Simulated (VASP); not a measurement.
# ScCu (P4mm) in VASP: further runs

Runs on ScCu. Level: PBEsol. Tasks: single point.

All numbers are computed with VASP 6.6.1; they aren't measurements. Logs are shortened: lines on timing, memory, paths and dates and some standing lists are left out, and cuts for length are marked.

## 1. The cell of the first run

It takes space group P4mm (No. 99, tetragonal). The conventional cell has a = 3.256 Å, b = 3.256 Å, c = 3.256 Å, α = 90.00°, β = 90.00°, γ = 90.00°. Sc (site symmetry 4mm) has 8 Cu at 2.78 to 2.86 Å and 6 Sc at 3.26 Å within 3.7 Å. Within 3.7 Å of Cu (site symmetry 4mm) lie 8 Sc at 2.78 to 2.86 Å and 6 Cu at 3.26 Å.

## 2. Single point, PBEsol (all Sc atoms moved +0.062 Å, as atom 1 along Cartesian [0 0 1])

Contents of INCAR:

```
SYSTEM = ScCu
  ALGO = Fast
  EDIFF = 1E-6
  ENCUT = 520
  GGA = PS
  ISIF = 2
  ISMEAR = 0
  LASPH = .True.
  LCHARG = .False.
  LREAL = .False.
  LWAVE = .False.
  NBANDS = 18
  NELM = 80
  PREC = Accurate
  SIGMA = 0.15
```

Contents of KPOINTS:

```
k-points
0
Gamma
  14 14 14
  0 0 0
```

Contents of POSCAR:

```
ScCu
1.0
    3.2560000000      0.0000000000      0.0000000000
    0.0000000000      3.2560000000      0.0000000000
    0.0000000000      0.0000000000      3.2560000000
Sc Cu
1 1
Direct
    0.5000000000      0.5000000000      0.5191953317
    0.0000000000      0.0000000000      0.0000000000
```

Potentials or basis: VASP PAW PBE potentials, release 64 (Sc_sv, Cu).

The run is started by

```sh
> cat potpaw_PBE.64/Sc_sv/POTCAR potpaw_PBE.64/Cu/POTCAR > POTCAR
> mpirun -np 1 vasp_std > vasp.out
```

OUTCAR:

```text
SYSTEM = ScCu
   EDIFF = 1E-6
   ENCUT = 520
   GGA = PS
   ISIF = 2
   ISMEAR = 0
   LASPH = .True.
   LREAL = .False.
   NELM = 80
   PREC = Accurate

 ion  position               nearest neighbor table
   1  0.500  0.500  0.519-   2 2.78   2 2.78   2 2.78   2 2.78   2 2.86   2 2.86   2 2.86   2 2.86

   2  0.000  0.000  0.000-   1 2.78   1 2.78   1 2.78   1 2.78   1 2.86   1 2.86   1 2.86   1 2.86

  LATTYP: Found a simple cubic cell.
 ALAT       =     3.2560000000

  Lattice vectors:

 A1 = (   3.2560000000,   0.0000000000,   0.0000000000)
 A2 = (   0.0000000000,   3.2560000000,   0.0000000000)
 A3 = (   0.0000000000,   0.0000000000,   3.2560000000)

Analysis of symmetry for initial positions (statically):
=====================================================================
 Subroutine PRICEL returns:
 Original cell was already a primitive cell.

 Routine SETGRP: Setting up the symmetry group for a
 simple cubic supercell.

 Subroutine GETGRP returns: Found  8 space group operations
 (whereof  8 operations were pure point group operations)
 out of a pool of 48 trial point group operations.

The static configuration has the point symmetry C_4v.

Analysis of symmetry for dynamics (positions and initial velocities):
=====================================================================
 Subroutine PRICEL returns:
 Original cell was already a primitive cell.

 Routine SETGRP: Setting up the symmetry group for a
 simple cubic supercell.

 Subroutine GETGRP returns: Found  8 space group operations
 (whereof  8 operations were pure point group operations)
 out of a pool of 48 trial point group operations.

The dynamic configuration has the point symmetry C_4v.

 Subroutine INISYM returns: Found  8 space group operations
 (whereof  8 operations are pure point group operations),
 and found     1 'primitive' translations

----------------------------------------------------------------------------------------

                                     Primitive cell

  volume of cell :      34.5186

  direct lattice vectors                    reciprocal lattice vectors
     3.256000000  0.000000000  0.000000000     0.307125307  0.000000000  0.000000000
     0.000000000  3.256000000  0.000000000     0.000000000  0.307125307  0.000000000
     0.000000000  0.000000000  3.256000000     0.000000000  0.000000000  0.307125307

  length of vectors
     3.256000000  3.256000000  3.256000000     0.307125307  0.307125307  0.307125307

  position of ions in fractional coordinates (direct lattice)
     0.500000000  0.500000000  0.519195332
     0.000000000  0.000000000  0.000000000

  ion indices of the primitive-cell ions
   primitive index   ion index
                 1           1
                 2           2

----------------------------------------------------------------------------------------

 KPOINTS: k-points

Automatic generation of k-mesh.
 Grid dimensions read from file:
 generate k-points for:   14   14   14

 Generating k-lattice:

  Cartesian coordinates                     Fractional coordinates (reciprocal lattice)
     0.021937522  0.000000000  0.000000000     0.071428571  0.000000000  0.000000000
     0.000000000  0.021937522  0.000000000     0.000000000  0.071428571  0.000000000
     0.000000000  0.000000000  0.021937522     0.000000000  0.000000000  0.071428571

  Length of vectors
     0.021937522  0.021937522  0.021937522

  Shift w.r.t. Gamma in fractional coordinates (k-lattice)
     0.000000000  0.000000000  0.000000000

 Subroutine IBZKPT returns following result:
 ===========================================

 Found    288 irreducible k-points:

 Following reciprocal coordinates:
            Coordinates               Weight
  0.000000  0.000000  0.000000      1.000000
  0.071429  0.000000  0.000000      4.000000
  0.000000  0.000000  0.071429      2.000000
  0.142857  0.000000  0.000000      4.000000
  0.000000  0.000000  0.142857      2.000000
  0.214286  0.000000  0.000000      4.000000
[... 16 lines left out ...]
  0.071429  0.000000  0.214286      8.000000
  0.285714  0.071429  0.000000      8.000000
 [... further k-points ...]
   k-points           NKPTS =    288   k-points in BZ     NKDIM =    288   number of bands    NBANDS=     18
   number of dos      NEDOS =    301   number of ions     NIONS =      2
   total plane-waves  NPLWV =  13824
   dimension x,y,z NGX =    24 NGY =   24 NGZ =   24
   dimension x,y,z NGXF=    48 NGYF=   48 NGZF=   48
   ions per type =               1   1
   NGX,Y,Z   is equivalent  to a cutoff of  12.25, 12.25, 12.25 a.u.
   NGXF,Y,Z  is equivalent  to a cutoff of  24.51, 24.51, 24.51 a.u.
 SYSTEM =  ScCu
   PREC   = accura    normal or accurate (medium, high low for compatibility)
   ISTART =      0    job   : 0-new  1-cont  2-samecut
   ICHARG =      2    charge: 1-file 2-atom 10-const
   ISPIN  =      1    spin polarized calculation?
   LNONCOLLINEAR =      F non collinear calculations
   LSORBIT =      F    spin-orbit coupling
   LASPH  =      T    aspherical Exc in radial PAW
   ENCUT  =  520.0 eV  38.22 Ry    6.18 a.u.   6.05  6.05  6.05*2*pi/ulx,y,z
   NELM   =     80;   NELMIN=  2; NELMDL= -5     # of ELM steps
   EDIFF  = 0.1E-05   stopping-criterion for ELM
   LREAL  =      F    real-space projection
[... 7 lines left out ...]
   TEBEG  =    0.0;   TEEND  =   0.0 temperature during run
   PSTRESS=    0.0 pullay stress
   NELECT =      22.0000    total number of electrons
   NUPDOWN=      -1.0000    fix difference up-down
   EMIN   =  10.00;   EMAX   =-10.00  energy-range for DOS
   EFERMI =   0.00;   METHOD = LEGACY
   ISMEAR =     0;   SIGMA  =   0.15  broadening in eV -4-tet -1-fermi 0-gaus
   EFERMI_NEDOS =   21; number of points for ismear=-14 and -15
   IALGO  =     68    algorithm
   IMIX   =      4    mixing-type and parameters
     AMIX     =   0.40;   BMIX     =  1.00
     AMIX_MAG =   1.60;   BMIX_MAG =  1.00
  volume/ion in A,a.u.               =      17.26       116.47
  Fermi-wavevector in a.u.,A,eV,Ry     =   1.408850  2.662340 27.005625  1.984857
  Thomas-Fermi vector in A             =   2.530966
   LORBIT       =      0    0 simple, 1 ext, 2 COOP (PROOUT), +10 PAW based schemes
   GGA     = PS    functional components
   LHFCALC =     F    Hartree Fock is set to
   AEXX    =    0.0000 exact exchange contribution
   IVDW    =     0    specifies the selected vdW correction
   LEPSILON=     F    determine dielectric tensor
   LRPA    =     F    only Hartree local field effects (RPA)
 non-spin polarized calculation
 RMM-DIIS sequential band-by-band and
 Gauss-broadening in eV      SIGMA  =   0.15
  energy-cutoff  :      520.00
  volume of cell :       34.52
 maximum number of plane-waves:       952
   NGX = 13   NGY = 13   NGZ = 13

 number of electron      21.9999972 magnetization

 Free energy of the ion-electron system (eV)
  ---------------------------------------------------
  ext. energy  EPLUGINS =         0.00000000
  ---------------------------------------------------
  free energy    TOTEN  =       -11.42626158 eV

  energy without entropy =      -11.41151959  energy(sigma->0) =      -11.41889059

 E-fermi :   5.3528     XC(G=0): -11.2581

 val. band max:        5.3513354034   @ k =   0.0714   0.2857   0.2857
 cond. band min:       5.3560611072   @ k =   0.2857   0.2143   0.0714
 fundamental gap:      0.0047257038
 Fermi energy:         5.3528184242

 k-point     1 :       0.0000    0.0000    0.0000
  band No.  band energies     occupation
      1     -44.1100      2.00000
      2     -22.7168      2.00000
      3     -22.7166      2.00000
      4     -22.7166      2.00000
      5      -1.7180      2.00000
      6       1.5367      2.00000
[... 10 lines left out ...]
     17      12.1429      0.00000
     18      12.1654      0.00000

 k-point     2 :       0.0714    0.0000    0.0000
  band No.  band energies     occupation
      1     -44.1089      2.00000
      2     -22.7286      2.00000
      3     -22.7158      2.00000
      4     -22.7157      2.00000
      5      -1.6344      2.00000
      6       1.5578      2.00000
[... 10 lines left out ...]
     17      12.3661      0.00000
     18      12.3875      0.00000

 k-point     3 :       0.0000    0.0000    0.0714
  band No.  band energies     occupation
      1     -44.1089      2.00000
      2     -22.7287      2.00000
      3     -22.7157      2.00000
      4     -22.7157      2.00000
      5      -1.6345      2.00000
      6       1.5552      2.00000
[... 10 lines left out ...]
     17      12.3655      0.00000
     18      12.3655      0.00000

 k-point     4 :       0.1429    0.0000    0.0000
  band No.  band energies     occupation
      1     -44.1058      2.00000
      2     -22.7619      2.00000
      3     -22.7131      2.00000
      4     -22.7129      2.00000
      5      -1.3873      2.00000
      6       1.6117      2.00000
[... 10 lines left out ...]
     17      12.9492      0.00000
     18      12.9644      0.00000

 k-point     5 :       0.0000    0.0000    0.1429
  band No.  band energies     occupation
      1     -44.1058      2.00000
      2     -22.7621      2.00000
      3     -22.7129      2.00000
      4     -22.7129      2.00000
      5      -1.3875      2.00000
      6       1.6076      2.00000
[... 10 lines left out ...]
     17      12.9472      0.00000
     18      12.9472      0.00000

 k-point     6 :       0.2143    0.0000    0.0000
  band No.  band energies     occupation
      1     -44.1014      2.00000
      2     -22.8097      2.00000
      3     -22.7092      2.00000
      4     -22.7090      2.00000
      5      -0.9878      2.00000
      6       1.6894      2.00000
[... 10 lines left out ...]
     17      13.7552      0.00000
     18      13.7629      0.00000

 k-point     7 :       0.0000    0.0000    0.2143
  band No.  band energies     occupation
      1     -44.1014      2.00000
      2     -22.8098      2.00000
      3     -22.7090      2.00000
      4     -22.7090      2.00000
      5      -0.9883      2.00000
      6       1.6857      2.00000
[... 10 lines left out ...]
     17      13.7518      0.00000
     18      13.7518      0.00000

 k-point     8 :       0.2857    0.0000    0.0000
  band No.  band energies     occupation
      1     -44.0965      2.00000
      2     -22.8622      2.00000
      3     -22.7048      2.00000
      4     -22.7046      2.00000
      5      -0.4568      2.00000
      6       1.7789      2.00000
[... 10 lines left out ...]
     17      14.6977      0.00000
     18      14.7002      0.00000
[... 229 lines left out ...]
     17      12.5329      0.00000
     18      13.1190      0.00000

 k-point    20 :       0.0714    0.0000    0.1429
  band No.  band energies     occupation
      1     -44.1048      2.00000
      2     -22.7610      2.00000
      3     -22.7247      2.00000
      4     -22.7120      2.00000
      5      -1.3071      2.00000
      6       1.6255      2.00000
[... 10 lines left out ...]
     17      12.5189      0.00000
     18      13.1176      0.00000

 k-point    21 :       0.2143    0.0714    0.0000
  band No.  band energies     occupation
      1     -44.1004      2.00000
      2     -22.8084      2.00000
      3     -22.7206      2.00000
      4     -22.7082      2.00000
      5      -0.9119      2.00000
      6       1.7042      2.00000
[... 10 lines left out ...]
     17      13.2591      0.00000
     18      13.8984      0.00000

 k-point    22 :       0.0000    0.2143    0.0714
  band No.  band energies     occupation
      1     -44.1004      2.00000
      2     -22.8084      2.00000
      3     -22.7208      2.00000
      4     -22.7080      2.00000
      5      -0.9119      2.00000
      6       1.7018      2.00000
[... 10 lines left out ...]
     17      13.2649      0.00000
     18      13.8900      0.00000

 k-point    23 :       0.0714    0.0000    0.2143
  band No.  band energies     occupation
      1     -44.1004      2.00000
      2     -22.8085      2.00000
      3     -22.7206      2.00000
      4     -22.7080      2.00000
      5      -0.9124      2.00000
      6       1.6996      2.00000
[... 10 lines left out ...]
     17      13.2567      0.00000
     18      13.8871      0.00000

 k-point    24 :       0.2857    0.0714    0.0000
  band No.  band energies     occupation
      1     -44.0955      2.00000
      2     -22.8608      2.00000
      3     -22.7161      2.00000
      4     -22.7038      2.00000
      5      -0.3880      2.00000
      6       1.7887      2.00000
[... 10 lines left out ...]
     17      14.0908      0.00000
     18      14.8020      0.00000

 [... further k-points ...]

------------------------ aborting loop because EDIFF is reached ----------------------------------------

  FORCE on cell =-STRESS in cart. coord.  units (eV):
  Direction    XX          YY          ZZ          XY          YZ          ZX
  --------------------------------------------------------------------------------------
  -------------------------------------------------------------------------------------
  Total       -0.7450359     -0.7450359     -0.7543398      0.0000000      0.0000000      0.0000000
  in kB      -34.5807637    -34.5807637    -35.0126037      0.0000000      0.0000000      0.0000000
  external PRESSURE =     -34.7247104 kB  Pullay stress =       0.0000000 kB

 VOLUME and BASIS-vectors are now :
 -----------------------------------------------------------------------------
  energy-cutoff  :      520.00
  volume of cell :       34.52
      direct lattice vectors                 reciprocal lattice vectors
     3.256000000  0.000000000  0.000000000     0.307125307  0.000000000  0.000000000
     0.000000000  3.256000000  0.000000000     0.000000000  0.307125307  0.000000000
     0.000000000  0.000000000  3.256000000     0.000000000  0.000000000  0.307125307

 POSITION                                       TOTAL-FORCE (eV/Angst)
 -----------------------------------------------------------------------------------
      1.62800      1.62800      1.69050         0.000000      0.000000     -0.194121
      0.00000      0.00000      0.00000        -0.000000     -0.000000      0.194121
 -----------------------------------------------------------------------------------
    total drift:                                0.000000     -0.000000      0.000355

  FREE ENERGIE OF THE ION-ELECTRON SYSTEM (eV)
  ---------------------------------------------------
  free  energy   TOTEN  =       -11.4262615782 eV

  energy  without entropy=      -11.4115195938  energy(sigma->0) =      -11.41889059
```

Run time: 49 s. Hardware: 1 thread of Intel Xeon 6975P-C (Granite Rapids), shared host; peak memory 0.29 GiB.

What came out:

```
Free energy            : -11.4263 eV
Pressure               : -3.5 GPa
Largest force          : 0.194 eV/Å
Band gap on the k mesh : zero (bands 11 and 12 overlap by 1.93 eV)
```

Forces in eV/Å, atoms in the order of the input:
```
Sc   0.000  0.000 -0.194
Cu   0.000  0.000  0.194
```

Levels at points of the mesh, in eV from the Fermi level:
| k point | band 7 | band 8 | band 9 | band 10 | band 11 | band 12 | band 13 | band 14 | band 15 | band 16 |
| --- | --- | --- | --- | --- | --- | --- | --- | --- | --- | --- |
| (0.00, 0.00, 0.00) | -3.81 | -2.98 | -2.97 | -2.97 | 0.52 | 0.53 | 3.19 | 3.19 | 3.19 | 6.79 |
| (0.50, 0.00, 0.00) | -3.27 | -3.09 | -3.09 | -2.88 | -2.07 | 0.31 | 1.42 | 1.43 | 3.11 | 4.25 |
| (0.00, 0.00, 0.50) | -3.27 | -3.08 | -3.08 | -2.88 | -2.07 | 0.31 | 1.42 | 1.42 | 3.10 | 4.25 |
| (0.50, 0.50, 0.00) | -3.29 | -3.29 | -2.64 | -1.79 | 0.16 | 0.16 | 0.89 | 2.53 | 2.53 | 3.85 |
| (0.00, 0.50, 0.50) | -3.30 | -3.30 | -2.64 | -1.78 | 0.15 | 0.16 | 0.91 | 2.53 | 2.54 | 3.85 |
| (0.50, 0.50, 0.50) | -3.43 | -2.63 | -2.62 | -1.42 | -1.42 | -1.42 | 3.15 | 3.92 | 3.92 | 6.21 |

Caveat: the cell differs from its parent crystal (all Sc atoms moved +0.062 Å, as atom 1 along Cartesian [0 0 1]); the cell stands under tension; the PAW data sets were made with another functional, which shifts forces and pressure a little.

[end of part 1 of 3]
